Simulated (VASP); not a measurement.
# G0W0 gap of CaF2 (Fluorite) against strain, part 2 of 4

How does the quasiparticle gap of CaF2 (Fluorite) follow strain, and does the starting functional get the slope right? The cell is of the fluorite type, one of the forms listed for this formula. The start is a cell from a database of measured crystal structures.

VASP 6.6.1, plane waves and PAW; the level of theory is named at each step.

So far. Step 2 (Relaxation): The forces stay under 1e-4 eV/Å. Step 3 (Ground state): The cell has a gap of 7.30 eV on mesh and path.

## Step 4: Empty bands

Level of this step: PBE; plane waves and PAW (Ca_sv_GW, F_GW) (VASP).

ALGO = Exact makes the empty bands from the converged ground state in one step. LOPTICS writes the k-derivatives of the orbitals (WAVEDER), which give the long-wavelength limit of the screening.

INCAR

```
SYSTEM = CaF2
PREC = Accurate
ENCUT = 520
ISMEAR = 0
SIGMA = 0.01
LREAL = .FALSE.
GGA = PE
NBANDS = 176
ALGO = Exact
NELM = 1
LWAVE = .TRUE.
LCHARG = .FALSE.
LOPTICS = .TRUE.
NEDOS = 1000
CSHIFT = 0.1
```

POSCAR

```
CaF2
1.0
    0.0000000000      2.7310000000      2.7310000000
    2.7310000000      0.0000000000      2.7310000000
    2.7310000000      2.7310000000      0.0000000000
Ca F
1 2
Direct
    0.0000000000      0.0000000000      0.0000000000
    0.7500000000      0.7500000000      0.7500000000
    0.2500000000      0.2500000000      0.2500000000
```

KPOINTS

```
Automatic mesh
0
Gamma
6 6 6
0 0 0
```

Potentials, in the order of the species: Ca_sv_GW and F_GW (PBE family, release 64).

Launch:

```console
$ mpirun -np 8 vasp_std
```

The program printed:

```text
[banner, memory and clock lines left out]
running    8 mpi-ranks, on    1 nodes
 distrk:  each k-point on    8 cores,    1 groups
 distr:  one band on    1 cores,    8 groups

 POSCAR found type information on POSCAR CaF
 POSCAR found :  2 types and       3 ions
 [... a notice as in an earlier step ...]

 LDA part: xc-table for (Slater+PW92), standard interpolation
 found WAVECAR, reading the header
  number of bands has changed, file:    18 present:   176
  trying to continue reading WAVECAR, but it might fail
 POSCAR, INCAR and KPOINTS ok, starting setup
 FFT: planning ... GRIDC
 FFT: planning ... GRID_SOFT
 FFT: planning ... GRID
 reading WAVECAR
 random initialization beyond band           18
 the WAVECAR file was read successfully
 initial charge from wavefunction
 entering main loop
       N       E                     dE             d eps       ncg     rms          rms(c)
DIA:   1    -0.223036158194E+02   -0.22304E+02    0.00000E+00     0   0.000E+00
   1 F= -.22303616E+02 E0= -.22303616E+02  d E =-.635790-127
 writing wavefunctions
 optical routines
 imaginary and real dielectric function
 recalculating local potential from charge density
 direction            1
 direction            2
 direction            3
```

It took 6.6 s on 8 MPI ranks of Intel Xeon 6975P-C (Granite Rapids), shared host; peak memory 1.5 GiB; 46 s of CPU time.

From OUTCAR (step 4):

```text
The static configuration has the point symmetry O_h .

 Found     16 irreducible k-points:

   k-points           NKPTS =     16   k-points in BZ     NKDIM =     16   number of bands    NBANDS=    176

   NELECT =      24.0000    total number of electrons

 E-fermi :   1.1591

 k-point     1 :       0.0000    0.0000    0.0000
  band No.  band energies     occupation
    ...
      8      -1.1117      2.00000
      9      -1.1117      2.00000
     10       0.7390      2.00000
     11       0.7390      2.00000
     12       0.7390      2.00000
     13       8.2874      0.00000
     14      10.1642      0.00000
     15      10.1642      0.00000
     16      12.2204      0.00000
     17      12.2204      0.00000
    ...

  Total       -0.3047682     -0.3047682     -0.3047682      0.0000000      0.0000000     -0.0000000
  in kB      -11.9862994    -11.9862994    -11.9862994      0.0000000      0.0000000     -0.0000000
  external PRESSURE =     -11.9862994 kB  Pullay stress =       0.0000000 kB

 POSITION                                       TOTAL-FORCE (eV/Angst)
 -----------------------------------------------------------------------------------
      0.00000      0.00000      0.00000        -0.000000     -0.000000     -0.000000
      4.09650      4.09650      4.09650        -0.000000     -0.000000     -0.000000
      1.36550      1.36550      1.36550         0.000000      0.000000      0.000000
 -----------------------------------------------------------------------------------
    total drift:                                0.000000     -0.000000      0.000000

  FREE ENERGIE OF THE ION-ELECTRON SYSTEM (eV)
  ---------------------------------------------------
  free  energy   TOTEN  =       -22.3036158194 eV

  energy  without entropy=      -22.3036158194  energy(sigma->0) =      -22.30361582

 plasma frequency squared (from intraband transitions) (eV^2)
  --------------------------------------------------------------------------------------
       0.000       0.000      -0.000
       0.000       0.000      -0.000
       0.000       0.000       0.000

[... 13 parts as in an earlier step ...]
```

The gap is read on the k-mesh alone, so it is an upper bound where the band edges lie off the mesh.

This step gave:

```
gap on the k-mesh              : 7.297 eV
least direct gap on the k-mesh : 7.548 eV
```

WAVECAR now holds 176 bands for 24 electrons. Its independent-particle dielectric tensor has xx, yy, zz = 2.4, 2.4, 2.4 on this mesh, which isn't tested for convergence in mesh or bands and lacks local fields.

## Step 5: G0W0

This step: G0W0 on PBE; plane waves and PAW (Ca_sv_GW, F_GW) (VASP 6.6.1).

One pass of GW corrects the levels to first order, with G and W from the starting orbitals.

INCAR

```
SYSTEM = CaF2
PREC = Accurate
ENCUT = 520
ISMEAR = 0
SIGMA = 0.01
LREAL = .FALSE.
GGA = PE
NBANDS = 176
ALGO = EVGW0
NELMGW = 1
ENCUTGW = 150
NOMEGA = 48
PRECFOCK = Fast
NBANDSGW = 24
LWAVE = .FALSE.
LCHARG = .FALSE.
```

POSCAR is that of step 4.

KPOINTS is that of step 4.

Launch:

```console
$ mpirun -np 8 vasp_std
```

The program printed:

```text
[banner, memory and clock lines left out]
running    8 mpi-ranks, on    1 nodes
 distrk:  each k-point on    8 cores,    1 groups
 distr:  one band on    1 cores,    8 groups

 POSCAR found type information on POSCAR CaF
 POSCAR found :  2 types and       3 ions
 [... a notice as in an earlier step ...]

|                                                                             |
|           W    W    AA    RRRRR   N    N  II  N    N   GGGG   !!!           |
|           W    W   A  A   R    R  NN   N  II  NN   N  G    G  !!!           |
|           W    W  A    A  R    R  N N  N  II  N N  N  G       !!!           |
|           W WW W  AAAAAA  RRRRR   N  N N  II  N  N N  G  GGG   !            |
|           WW  WW  A    A  R   R   N   NN  II  N   NN  G    G                |
|           W    W  A    A  R    R  N    N  II  N    N   GGGG   !!!           |
|                                                                             |
|     The default for ENCUTGWSOFT is different in this version of VASP.       |
|     please manually set ENCUTGWSOFT =150 in the INCAR file.                 |
|                                                                             |

 LDA part: xc-table for (Slater+PW92), standard interpolation
 found WAVECAR, reading the header
 POSCAR, INCAR and KPOINTS ok, starting setup
 FFT: planning ... GRIDC
 FFT: planning ... GRID_SOFT
 FFT: planning ... GRID
 reading WAVECAR
 the WAVECAR file was read successfully
 initial charge from wavefunction
 available memory per node:     37.51 GB, setting MAXMEM to     38408

 The Fermi energy was updated, please check that it is located mid-gap
 values below the HOMO (VB) or above the LUMO (CB) will cause erroneous energies
 E-fermi :   4.6390

 calculate exact exchange contribution
 the WAVEDER file was read successfully
energies w=
    0.000    0.000    1.255    0.000    2.505    0.000    3.746    0.000
    4.972    0.000    6.181    0.000    7.371    0.000    8.539    0.000
    9.686    0.000   10.812    0.000   11.918    0.000   13.005    0.000
   14.077    0.000   15.136    0.000   16.186    0.000   17.229    0.000
   18.270    0.000   19.313    0.000   20.361    0.000   21.421    0.000
   22.498    0.000   23.596    0.000   24.722    0.000   25.883    0.000
   27.088    0.000   28.344    0.000   29.663    0.000   31.056    0.000
   32.539    0.000   34.126    0.000   35.840    0.000   37.705    0.000
   39.752    0.000   42.020    0.000   44.557    0.000   47.427    0.000
   50.714    0.000   54.527    0.000   59.018    0.000   64.401    0.000
   70.981    0.000   79.223    0.000   89.851    0.000  104.076    0.000
  124.073    0.000  154.190    0.000  204.554    0.000  305.471    0.000
 responsefunction array rank=     176
 LDA part: xc-table for (Slater+PW92), standard interpolation

 min. memory requirement per mpi rank    280.9 MB, per node   2246.9 MB

 allocating   6 responsefunctions rank=   176
 shmem allocating  48 responsefunctions rank=   176
 response function shared by NCSHMEM nodes    1
 Doing            6  frequencies on each core in blocks of           48
NQ=   1    0.0000    0.0000    0.0000,
|.........|.........|.........|.........|.........|.........|.........|.........
 performed        985000 updates of chi_q(r,r)
 total number of BLAS operations        225.14 Gflops
NQ=   2    0.1667    0.0000    0.0000,
|.........|.........|.........|.........|.........|.........|.........|.........
 performed       2747000 updates of chi_q(r,r)
 total number of BLAS operations        637.45 Gflops
NQ=   3    0.3333    0.0000    0.0000,
|.........|.........|.........|.........|.........|.........|.........|.........
 performed       4509000 updates of chi_q(r,r)
 total number of BLAS operations       1049.76 Gflops
NQ=   4    0.5000    0.0000    0.0000,
|.........|.........|.........|.........|.........|.........|.........|.........
 performed       5849000 updates of chi_q(r,r)
 total number of BLAS operations       1352.36 Gflops
NQ=   5    0.1667    0.1667    0.0000,
|.........|.........|.........|.........|.........|.........|.........|.........
 performed       7417000 updates of chi_q(r,r)
 total number of BLAS operations       1710.69 Gflops
NQ=   6    0.3333    0.1667    0.0000,
|.........|.........|.........|.........|.........|.........|.........|.........
 performed       9889000 updates of chi_q(r,r)
 total number of BLAS operations       2275.55 Gflops
NQ=   7    0.5000    0.1667    0.0000,
|.........|.........|.........|.........|.........|.........|.........|.........
 performed      12361000 updates of chi_q(r,r)
 total number of BLAS operations       2833.76 Gflops
NQ=   8   -0.3333    0.1667    0.0000,
|.........|.........|.........|.........|.........|.........|.........|.........
 performed      14833000 updates of chi_q(r,r)
 total number of BLAS operations       3378.75 Gflops
NQ=   9   -0.1667    0.1667    0.0000,
|.........|.........|.........|.........|.........|.........|.........|.........
 performed      16865000 updates of chi_q(r,r)
 total number of BLAS operations       3816.16 Gflops
NQ=  10    0.3333    0.3333    0.0000,
|.........|.........|.........|.........|.........|.........|.........|.........
 performed      18433000 updates of chi_q(r,r)
 total number of BLAS operations       4178.74 Gflops
NQ=  11    0.5000    0.3333    0.0000,
|.........|.........|.........|.........|.........|.........|.........|.........
 performed      20905000 updates of chi_q(r,r)
 total number of BLAS operations       4763.84 Gflops
NQ=  12   -0.3333    0.3333    0.0000,
|.........|.........|.........|.........|.........|.........|.........|.........
 performed      22937000 updates of chi_q(r,r)
 total number of BLAS operations       5244.97 Gflops
NQ=  13    0.5000    0.5000    0.0000,
|.........|.........|.........|.........|.........|.........|.........|.........
 performed      24175000 updates of chi_q(r,r)
 total number of BLAS operations       5545.01 Gflops
NQ=  14    0.5000    0.3333    0.1667,
|.........|.........|.........|.........|.........|.........|.........|.........
 performed      26664000 updates of chi_q(r,r)
 total number of BLAS operations       6127.28 Gflops
NQ=  15   -0.3333    0.3333    0.1667,
|.........|.........|.........|.........|.........|.........|.........|.........
 performed      28933000 updates of chi_q(r,r)
 total number of BLAS operations       6664.39 Gflops
NQ=  16   -0.3333    0.5000    0.1667,
|.........|.........|.........|.........|.........|.........|.........|.........
 performed      30965000 updates of chi_q(r,r)
 total number of BLAS operations       7145.52 Gflops
 resolving degeneracies of screened two electron integrals

 calculate QP shifts <psi_nk| G(iteration)W_0 |psi_nk>: iteration 1
 entering main loop
```

Wall time 2.5 min (8 MPI ranks); peak memory 2.6 GiB; 20 min of CPU time.

Parts of OUTCAR (step 5):

```text
   k-points           NKPTS =     16   k-points in BZ     NKDIM =    216   number of bands    NBANDS=    176

   NELECT =      24.0000    total number of electrons

 E-fermi :   4.6390

 QP shifts <psi_nk| G(iteration)W_0 |psi_nk>: iteration 1
 for sc-GW calculations column KS-energies equals QP-energies in previous step
 and V_xc(KS)=  KS-energies - (<T + V_ion + V_H > + <T+V_H+V_ion>^1  + <V_x>^1)
 k-point   1 :       0.0000    0.0000    0.0000
  band No.  KS-energies  QP-energies   sigma(KS)   V_xc(KS)     V^pw_x(r,r')   Z            occupation Imag(sigma)
    ...
      9      -1.1117      -3.5096     -23.1644     -20.0720     -27.9966       0.7754       2.0000       0.2071
     10       0.7390      -1.4561     -25.3605     -22.5724     -30.2942       0.7873       2.0000       0.1691
     11       0.7390      -1.4561     -25.3605     -22.5724     -30.2942       0.7873       2.0000       0.1691
     12       0.7390      -1.4561     -25.3605     -22.5724     -30.2942       0.7873       2.0000       0.1691
     13       8.2874       9.2549      -8.1250      -9.2259      -4.9531       0.8789       0.0000      -0.0891
     14      10.1642      13.2661     -10.7591     -14.4214      -6.7453       0.8470       0.0000      -0.1319
     15      10.1642      13.2661     -10.7591     -14.4214      -6.7453       0.8470       0.0000      -0.1319
     16      12.2204      15.9026     -13.9884     -18.4581     -10.0147       0.8238       0.0000      -0.1794
    ...

 k-point   2 :       0.1667    0.0000    0.0000
  band No.  KS-energies  QP-energies   sigma(KS)   V_xc(KS)     V^pw_x(r,r')   Z            occupation Imag(sigma)
    ...
      9      -0.8969      -3.2893     -23.3980     -20.3268     -28.2268       0.7790       2.0000       0.2005
     10       0.4388      -1.7969     -24.7575     -21.9093     -29.6088       0.7850       2.0000       0.1722
     11       0.6138      -1.5939     -25.1709     -22.3604     -30.0847       0.7855       2.0000       0.1707
     12       0.6138      -1.5939     -25.1709     -22.3604     -30.0847       0.7855       2.0000       0.1707
     13       8.9591      10.0188      -8.6874      -9.9001      -5.5801       0.8739       0.0000      -0.0909
     14      10.2195      13.3176     -10.8988     -14.5654      -6.9103       0.8449       0.0000      -0.1323
     15      10.2195      13.3176     -10.8988     -14.5654      -6.9103       0.8449       0.0000      -0.1323
     16      11.9823      15.5955     -13.5606     -17.9136      -9.5752       0.8301       0.0000      -0.1723
    ...

[... 7 parts as in an earlier step ...]

[... 8 further parts left out ...]
```

This step gave:

| Property | Result |
| --- | --- |
| quasiparticle gap on the mesh | 10.40 eV |
| smallest direct quasiparticle gap on the mesh | 10.71 eV |
| gap of the starting orbitals on the mesh | 7.297 eV |

GW takes the gap from 7.297 to 10.404 eV. The value holds for 176 bands, ENCUTGW = 150 eV and this mesh, and isn't shown to be converged in them.

## Step 6: Ground state of a strained cell, scale 0.94

This step: PBE; plane waves and PAW (Ca_sv_GW, F_GW) (VASP 6.6.1).

The volume is scaled by 0.94, at the same cutoff, mesh and band count, and the chain is run again.

INCAR

```
SYSTEM = CaF2
PREC = Accurate
ENCUT = 520
EDIFF = 1E-08
NELM = 100
ISMEAR = 0
SIGMA = 0.01
LREAL = .FALSE.
ALGO = Normal
GGA = PE
NBANDS = 18
LORBIT = 11
LWAVE = .TRUE.
LCHARG = .FALSE.
KPAR = 8
```

POSCAR

```
CaF2
1.0
    0.0000000000      2.6752496629      2.6752496629
    2.6752496629      0.0000000000      2.6752496629
    2.6752496629      2.6752496629      0.0000000000
Ca F
1 2
Direct
    0.0000000000      0.0000000000      0.0000000000
    0.7500000000      0.7500000000      0.7500000000
    0.2500000000      0.2500000000      0.2500000000
```

KPOINTS is that of step 5.

Launch:

```console
$ mpirun -np 8 vasp_std
```

The program printed:

```text
[... set-up lines as in an earlier step ...]
 entering main loop
       N       E                     dE             d eps       ncg     rms          rms(c)
DAV:   1     0.325097054948E+03    0.32510E+03   -0.12890E+04   576   0.138E+03
DAV:   2    -0.180781877792E+01   -0.32690E+03   -0.31684E+03   844   0.504E+02
DAV:   3    -0.249496333636E+02   -0.23142E+02   -0.22956E+02   822   0.162E+02
DAV:   4    -0.253810793067E+02   -0.43145E+00   -0.43048E+00   880   0.212E+01
DAV:   5    -0.253956279043E+02   -0.14549E-01   -0.14547E-01   846   0.327E+00    0.114E+01
DAV:   6    -0.223991087297E+02    0.29965E+01   -0.10307E+01   932   0.276E+01    0.101E+01
DAV:   7    -0.222724887709E+02    0.12662E+00   -0.25674E-01   894   0.508E+00    0.511E+00
DAV:   8    -0.222256590369E+02    0.46830E-01   -0.10501E-01   970   0.381E+00    0.123E+00
DAV:   9    -0.222277782950E+02   -0.21193E-02   -0.80586E-03   926   0.938E-01    0.187E-01
DAV:  10    -0.222282110707E+02   -0.43278E-03   -0.22061E-03   710   0.651E-01    0.501E-02
DAV:  11    -0.222283409091E+02   -0.12984E-03   -0.13249E-04   754   0.133E-01    0.379E-02
DAV:  12    -0.222283450152E+02   -0.41061E-05   -0.13725E-05   694   0.352E-02    0.374E-03
DAV:  13    -0.222283464561E+02   -0.14409E-05   -0.28231E-06   834   0.151E-02    0.297E-03
DAV:  14    -0.222283464097E+02    0.46417E-07   -0.36884E-07   814   0.647E-03    0.153E-03
DAV:  15    -0.222283464266E+02   -0.16958E-07   -0.71022E-09   576   0.844E-04    0.369E-04
DAV:  16    -0.222283464266E+02    0.86857E-10   -0.10282E-09   518   0.476E-04
   1 F= -.22228346E+02 E0= -.22228346E+02  d E =-.253479-132
 writing wavefunctions
```

Wall time 2.2 s (8 MPI ranks); peak memory 1.3 GiB.

Parts of OUTCAR (step 6):

```text
   ENCUT  =  520.0 eV  38.22 Ry    6.18 a.u.   7.03  7.03  7.03*2*pi/ulx,y,z

   NELECT =      24.0000    total number of electrons

 E-fermi :   1.6324

 k-point     1 :       0.0000    0.0000    0.0000
  band No.  band energies     occupation
    ...
      8      -0.8398      2.00000
      9      -0.8398      2.00000
     10       1.1976      2.00000
     11       1.1976      2.00000
     12       1.1976      2.00000
     13       9.1351      0.00000
     14      10.8728      0.00000
     15      10.8728      0.00000
     16      13.1911      0.00000
     17      13.1912      0.00000
    ...

  Total        1.1399308      1.1399308      1.1399308      0.0000000     -0.0000000      0.0000000
  in kB       47.6942612     47.6942612     47.6942612      0.0000000     -0.0000000      0.0000000
  external PRESSURE =      47.6942612 kB  Pullay stress =       0.0000000 kB

 POSITION                                       TOTAL-FORCE (eV/Angst)
 -----------------------------------------------------------------------------------
      0.00000      0.00000      0.00000         0.000000     -0.000000     -0.000000
      4.01287      4.01287      4.01287        -0.000000     -0.000000     -0.000000
      1.33762      1.33762      1.33762         0.000000      0.000000      0.000000
 -----------------------------------------------------------------------------------
    total drift:                                0.000000      0.000000      0.000000

  FREE ENERGIE OF THE ION-ELECTRON SYSTEM (eV)
  ---------------------------------------------------
  free  energy   TOTEN  =       -22.2283464266 eV

  energy  without entropy=      -22.2283464266  energy(sigma->0) =      -22.22834643

[... 3 parts as in an earlier step ...]

[... 13 further parts left out ...]
```

Numbers from this step:

```
free energy (TOTEN)            : -22.23 eV
Fermi energy                   : 1.632 eV
pressure                       : 4.769 GPa
gap on the k-mesh              : 7.675 eV
least direct gap on the k-mesh : 7.938 eV
```

The run ends at a pressure of 4.77 GPa.

(Part 2 of 4 ends here.)

[Lines on the potential files, build, host, timing and source positions are cut from VASP's logs without a mark.]

[Logs are printed without paths, hosts, clocks, repeated set-up lines and the standing remarks that a program may print on its own settings, such as how far it seeks lower states.]

[Hosts, paths, dates, database ids (printed as entryN), source tags and the programs' standing remarks are cut or masked in the printed files.]

[Pressures printed for these runs are not shown converged in the cutoff: they can be off by several GPa and have the wrong sign.]

[In band tables of VASP the shares of atoms and orbitals are scaled to a sum of 1 inside the atoms' spheres.]
